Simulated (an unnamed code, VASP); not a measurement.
# AlCo: VASP beside the unnamed code, part 2 of 2

One calculation is typed for both programs; each brings its own data sets. How far apart do they land? The cell is taken from a series of runs on this material, whose earlier steps may have relaxed, scaled, displaced or heated it; both programs get it as it stands.

VASP 6.6.1 and the unnamed code.

So far: The structure; VASP: zone-centre phonons, LDA.

### Step 3. The unnamed code: zone-centre phonons, LDA

Level of this step: the unnamed code beside VASP: Kohn-Sham DFT, plane waves, LDA (unnamed code).

The unnamed code runs on its PAW soft_1 files.

The same cell, functional (in two slightly different forms), mesh and smearing now go to the unnamed code, which takes its cutoff from its data sets.

Input file input.yaml:

```yaml
crystal:
  lattice:
    - [2.7663514205, 0.0, 0.0]
    - [0.0, 2.7663514205, 0.0]
    - [0.0, 0.0, 2.8771342376]
  atoms:
    - { symbol: Al, position: [0.0, 0.0, 0.0] }
    - { symbol: Co, position: [0.5, 0.5, 0.5] }
kpoints:
  mp_grid: { grid: [16, 16, 16] }
hamiltonian:
  xc: lda
  pseudopotentials: { kind: paw, paw: { folder: soft_1 }, xc_functional: pbe }
scf:
  occupations: { method: methfessel_paxton, width: 0.2 }
output:
  eigenvalues: true
phonons:
  method: dfpt
```

Launch:

```
$ dft run input.yaml --threads 4 --pin off --max-ram 10240MiB --backend cpu --events-out ev --progress --plain --runs-dir out
```

Numbers of over 12 decimals in the logs are rounded to 6 here.

What it wrote:

```text
zone centre: on kpoints.mp_grid the ground state, and the responses unless they are solved on pairs of k-points, stand on 729 of the mesh's 4096 k-points, reduced under 8 symmetry operations, with k and −k counted as one. Each operation leaves every solved displacement unchanged or reverses it
Engine: dft, aarch64-unknown-linux-gnu
Pseudopotentials: kind: paw
Pseudopotential: Al, paw, valence charge 3, recommended cutoff 420 eV (normal), soft_1/Al.paw
Pseudopotential: Co, paw, valence charge 17, recommended cutoff 420 eV (normal), soft_1/Co.paw
Functional definition: SPW92
  exchange = slater_x
  correlation = pw_c
Crystal: 2 atoms, lattice volume = 22.018 Å³
Basis set: ecut = 420 eV, 453 PW (Γ), exchange–correlation on 40×40×40 points (8 copies of the dense FFT grid, shifted against one another)
Bands: 14, of which v1, the nominal top of the filled ones, is band 10 counted from 1 (9 counted from 0)
Symmetry: 16 space group operations
k-points: 729 of 4096 (irreducible under 8 space group operations)
Non-local potential: Al, projectors of the file, l = 0: 2, l = 1: 2, l = 2: 1
Non-local potential: Co, projectors of the file, l = 0: 3, l = 1: 2, l = 2: 3, l = 3: 1
PAW form: soft (Blöchl's): semilocal exchange-correlation on the pseudo side does not see the compensation charge
PAW frozen core: Al, regenerated for the run's functional, and the local potential with it (the file was generated under x = pbe(κ = 0.804, μ = 0.219515), c = pbe(β = 0.066725))
PAW frozen core: Co, regenerated for the run's functional, and the local potential with it (the file was generated under x = pbe(κ = 0.804, μ = 0.219515), c = pbe(β = 0.066725))
PAW one-centre angular grid: Al, 110 points (default); XC on 64 Gauss nodes
PAW one-centre angular grid: Co, 590 points (default); XC on 64 Gauss nodes
Initial density: superposition of atomic densities (chi_scale 0.1, normalization cell, long waves kept (reshape's long-wave potential 0.00 eV rms))
Initial wavefunctions: pseudopotential atomic-orbital guess
Functional: x = slater, c = lda
SCF iter   1: F=—  HF=-5577.244643 eV  |F-HF|=—  |Δ(HF+E_count)|=         —  Δρ=7.20e-2  dr2=1.02e0  ethr=3.10e-3  ⟨swp⟩=4.1  Hψ=46493  notcnv=0
preconditioner: auto → none  [metal: Δε(μ)=0.009 eV  Ē_g=8.853 eV  σ=0.200 eV  W_gap=0.04  n_scr=6 (ndim 8)  ℏωp=27.4 eV  f_vac=0.000  D(μ)=0.82/eV (n_scr^D=6)  sad-step TF]
SCF iter   2: F=—  HF=-5577.206740 eV  |F-HF|=—  |Δ(HF+E_count)|=   3.79e-2  S|Δr|=    0.00e0  Δρ=7.95e-2  dr2=1.23e0  ethr=3.10e-3  ⟨swp⟩=1.0  Hψ=16040  notcnv=0
SCF iter   3: F=—  HF=-5576.998031 eV  |F-HF|=—  |Δ(HF+E_count)|=   2.09e-1  S|Δr|=    0.00e0  Δρ=1.45e-2  dr2=3.95e-2  ethr=3.10e-3  ⟨swp⟩=2.5  Hψ=15456  notcnv=0
SCF iter   4: F=—  HF=-5576.989854 eV  |F-HF|=—  |Δ(HF+E_count)|=   8.18e-3  S|Δr|=    0.00e0  Δρ=2.89e-3  dr2=1.43e-3  ethr=1.98e-4  ⟨swp⟩=1.1  Hψ=15695  notcnv=0  defer=17
SCF iter   5: F=—  HF=-5576.989500 eV  |F-HF|=—  |Δ(HF+E_count)|=   3.54e-4  S|Δr|=    0.00e0  Δρ=2.38e-4  dr2=6.38e-6  ethr=7.16e-6  ⟨swp⟩=2.2  Hψ=12756  notcnv=0  defer=17
SCF iter   6: F=—  HF=-5576.989487 eV  |F-HF|=—  |Δ(HF+E_count)|=   1.30e-5  S|Δr|=    0.00e0  Δρ=3.31e-5  dr2=9.95e-8  ethr=3.19e-8  ⟨swp⟩=2.1  Hψ=16969  notcnv=0  defer=17
SCF iter   7: F=—  HF=-5576.989488 eV  |F-HF|=—  |Δ(HF+E_count)|=   1.26e-6  S|Δr|=    0.00e0  Δρ=3.80e-6  dr2=1.31e-9  ethr=4.97e-10  ⟨swp⟩=2.3  Hψ=17404  notcnv=0  defer=17
SCF iter   8: F=—  HF=-5576.989488 eV  |F-HF|=—  |Δ(HF+E_count)|=   1.08e-9  S|Δr|=    0.00e0  Δρ=6.25e-7  dr2=6.24e-11  ethr=6.53e-12  ⟨swp⟩=2.3  Hψ=13951  notcnv=0  defer=17
SCF iter   9: F=-5576.989488 eV  HF=-5576.989488 eV  |F-HF|=0.00e0  |Δ(HF+E_count)|=  1.82e-11  S|Δr|=    0.00e0  Δρ=6.66e-8  dr2=4.85e-13  ethr=1.00e-12  ⟨swp⟩=5.2  Hψ=42424  notcnv=0
SCF 1 converged in 9 iterations: F = -5576.989488 eV  dr2 = 4.85e-13
  greatest PAW one-centre occupation: 1.002 electrons in one spin orbital (limit 2), on the Co atom at site 1 (counted from 0), in its partial waves of l = 1
DFPT response loops at Γ: preconditioner auto → Kerker (q_TF=auto, 2.685 Å⁻¹) (partly filled bands, converged f_vac=0.000); β = 1.00, the filter's whole step (`scf.mixing.beta` (0.50) is not read by the response loops under this deck's `scf.mixing.preconditioner`; to damp them name `kerker` or `kerker_dos`, under which they read `scf.mixing.beta`, and type it under 1.00, their step now; both keys bind the ground state too); Broyden in place of MSR1
SCF converged after 9 iterations
Stability not checked: this state was not tested for a lower state beside it, because cold or Methfessel-Paxton smearing, or corrected tetrahedra, fill the levels in a way that the test cannot read (fill_not_monotonic; see scf.lower_state_search)
Free energy (F): -5576.989488 eV
Harris-Foulkes:  -5576.989488 eV  (|F-HF|=0.00e0)
Internal energy: -5576.988746 eV  (E = F + TS)
E sigma→0 (E₀):  -5576.989302 eV
Entropy (-TS):   -0.000742 eV (-0.371 meV/atom)
Fermi energy:    14.964953 eV
--- Per-component energies (eV) ---
  E_band       = -271.495706
  E_kinetic    = 324.401883
  E_local      = -3437.698083  (includes V_loc(G=0)·N_el)
  E_nonlocal   = 453.670749
  E_hartree    = 1554.664538
  E_xc         = -132.285102
  E_vxc        = -152.065105  (∫ρ·V_xc dr)
  E_paw        = -1958.907058  (= ΣΔE_a)
  E_vpaw       = -569.134225  (= ΣTr[D̂ρ^β])
  E_aug_tail   = -0.000031  (compensation charges beyond the density's cutoff)
  E_ewald      = -2381.309610
  E_core_change = 0.473968  (= ΣΔE_core)
  E_smearing   = -0.000742  (= −TS)
  E_closure    = 0.000000  (closes the sum)
  Σ components = -5576.989488   (vs F -5576.989488, Δ=0.00e0)
--- Band table (eV; the first three rows and the last of 729) ---
  k-point 0: bands = [... 6 lower, 11.8141, 14.1091, 14.1091, 14.2603, 20.2330, 21.6866, 21.6866, 23.8125]
  k-point 1: bands = [... 6 lower, 11.8335, 14.0727, 14.0727, 14.2640, 19.6141, 21.7867, 21.7867, 24.0994]
  k-point 2: bands = [... 6 lower, 11.8892, 13.9721, 13.9721, 14.2747, 18.4161, 22.0783, 22.0783, 24.0432]
  k-point 728: bands = [... 6 lower, 10.8641, 14.7069, 14.8516, 17.3115, 17.4581, 17.4581, 19.4976, 20.5446]
--- Phonons (Γ-DFPT): 4 representative perturbations + reference, on 729 of 4096 k-points (Σ response iterations 12) ---
  k mesh reduced under 8 symmetry operations, with k and −k counted as one. Each operation leaves every solved displacement unchanged or reverses it
  ASR residual: 2.191e-5 → 0.000e0 eV/Å²; symmetrization residual: 1.689e-6 eV/Å²
  ASR residual per site (eV/Å²): 5.07e-6 2.19e-5
  Γ frequencies (cm⁻¹): 0.00 0.00 0.00 337.53 337.53 340.75
  non-analytic LO–TO correction: not included (Born effective charges unavailable; polar crystals: no LO–TO splitting at Γ)
```

The job ended after 18 s (4 threads of Arm Neoverse V2, shared host; peak memory 0.92 GiB).

### Step 4. Differences

Known differences besides the potentials themselves: the two LDA forms differ slightly; the data sets hold 20 valence electrons in the unnamed code (on its PAW soft_1 files) and 12 in VASP; the cutoff is 420 eV in the unnamed code and 600 eV in VASP; VASP's log shows a relativistic correction to its local exchange, the unnamed code's none. Total energies have different zeros and are not compared.

Compared:

```tsv
quantity	unnamed code	VASP	difference
optical mode 1 to 2 (cm⁻¹)	337.5	339.7	-0.63 %
optical mode 3 (cm⁻¹)	340.8	343.3	-0.74 %
```

Modes are paired by rising frequency, not by their patterns, so a pair may set unlike modes beside each other; they are those without the splitting of longitudinal modes.

### Step 5. Outcome

```yaml
r_m_s_difference_of_the_optical_zone_centre_modes_each_program_s_sorted_by_frequency_zone_centre_phonons_lda: 2.3 cm⁻¹
difference_in_optical_mode_3_zone_centre_phonons_lda: -0.7 %
```

**Reading.** The r.m.s. difference of the optical zone-centre modes, each program's sorted by frequency is 2.3 cm⁻¹ (zone-centre phonons, LDA). The data sets hold unlike numbers of valence electrons (20 in the unnamed code and 12 in VASP), so part of the differences may come from the potentials. Among the rows given in per cent, the largest difference of the zone-centre phonons, LDA pair is in optical mode 3, -0.7 %. Such differences can come from data sets, numerical settings and the points named under the comparisons, not from the functional's error against experiment.

[Lines on the potential files, build, host, timing and source positions are cut from VASP's logs without a mark.]

[Logs are printed without paths, hosts, clocks, repeated set-up lines and the standing remarks that a program may print on its own settings, such as how far it seeks lower states.]

[Hosts, paths, dates, database ids (printed as entryN), source tags and the programs' standing remarks are cut or masked in the printed files.]

[VASP runs that did not converge can be left out without a line of their own.]
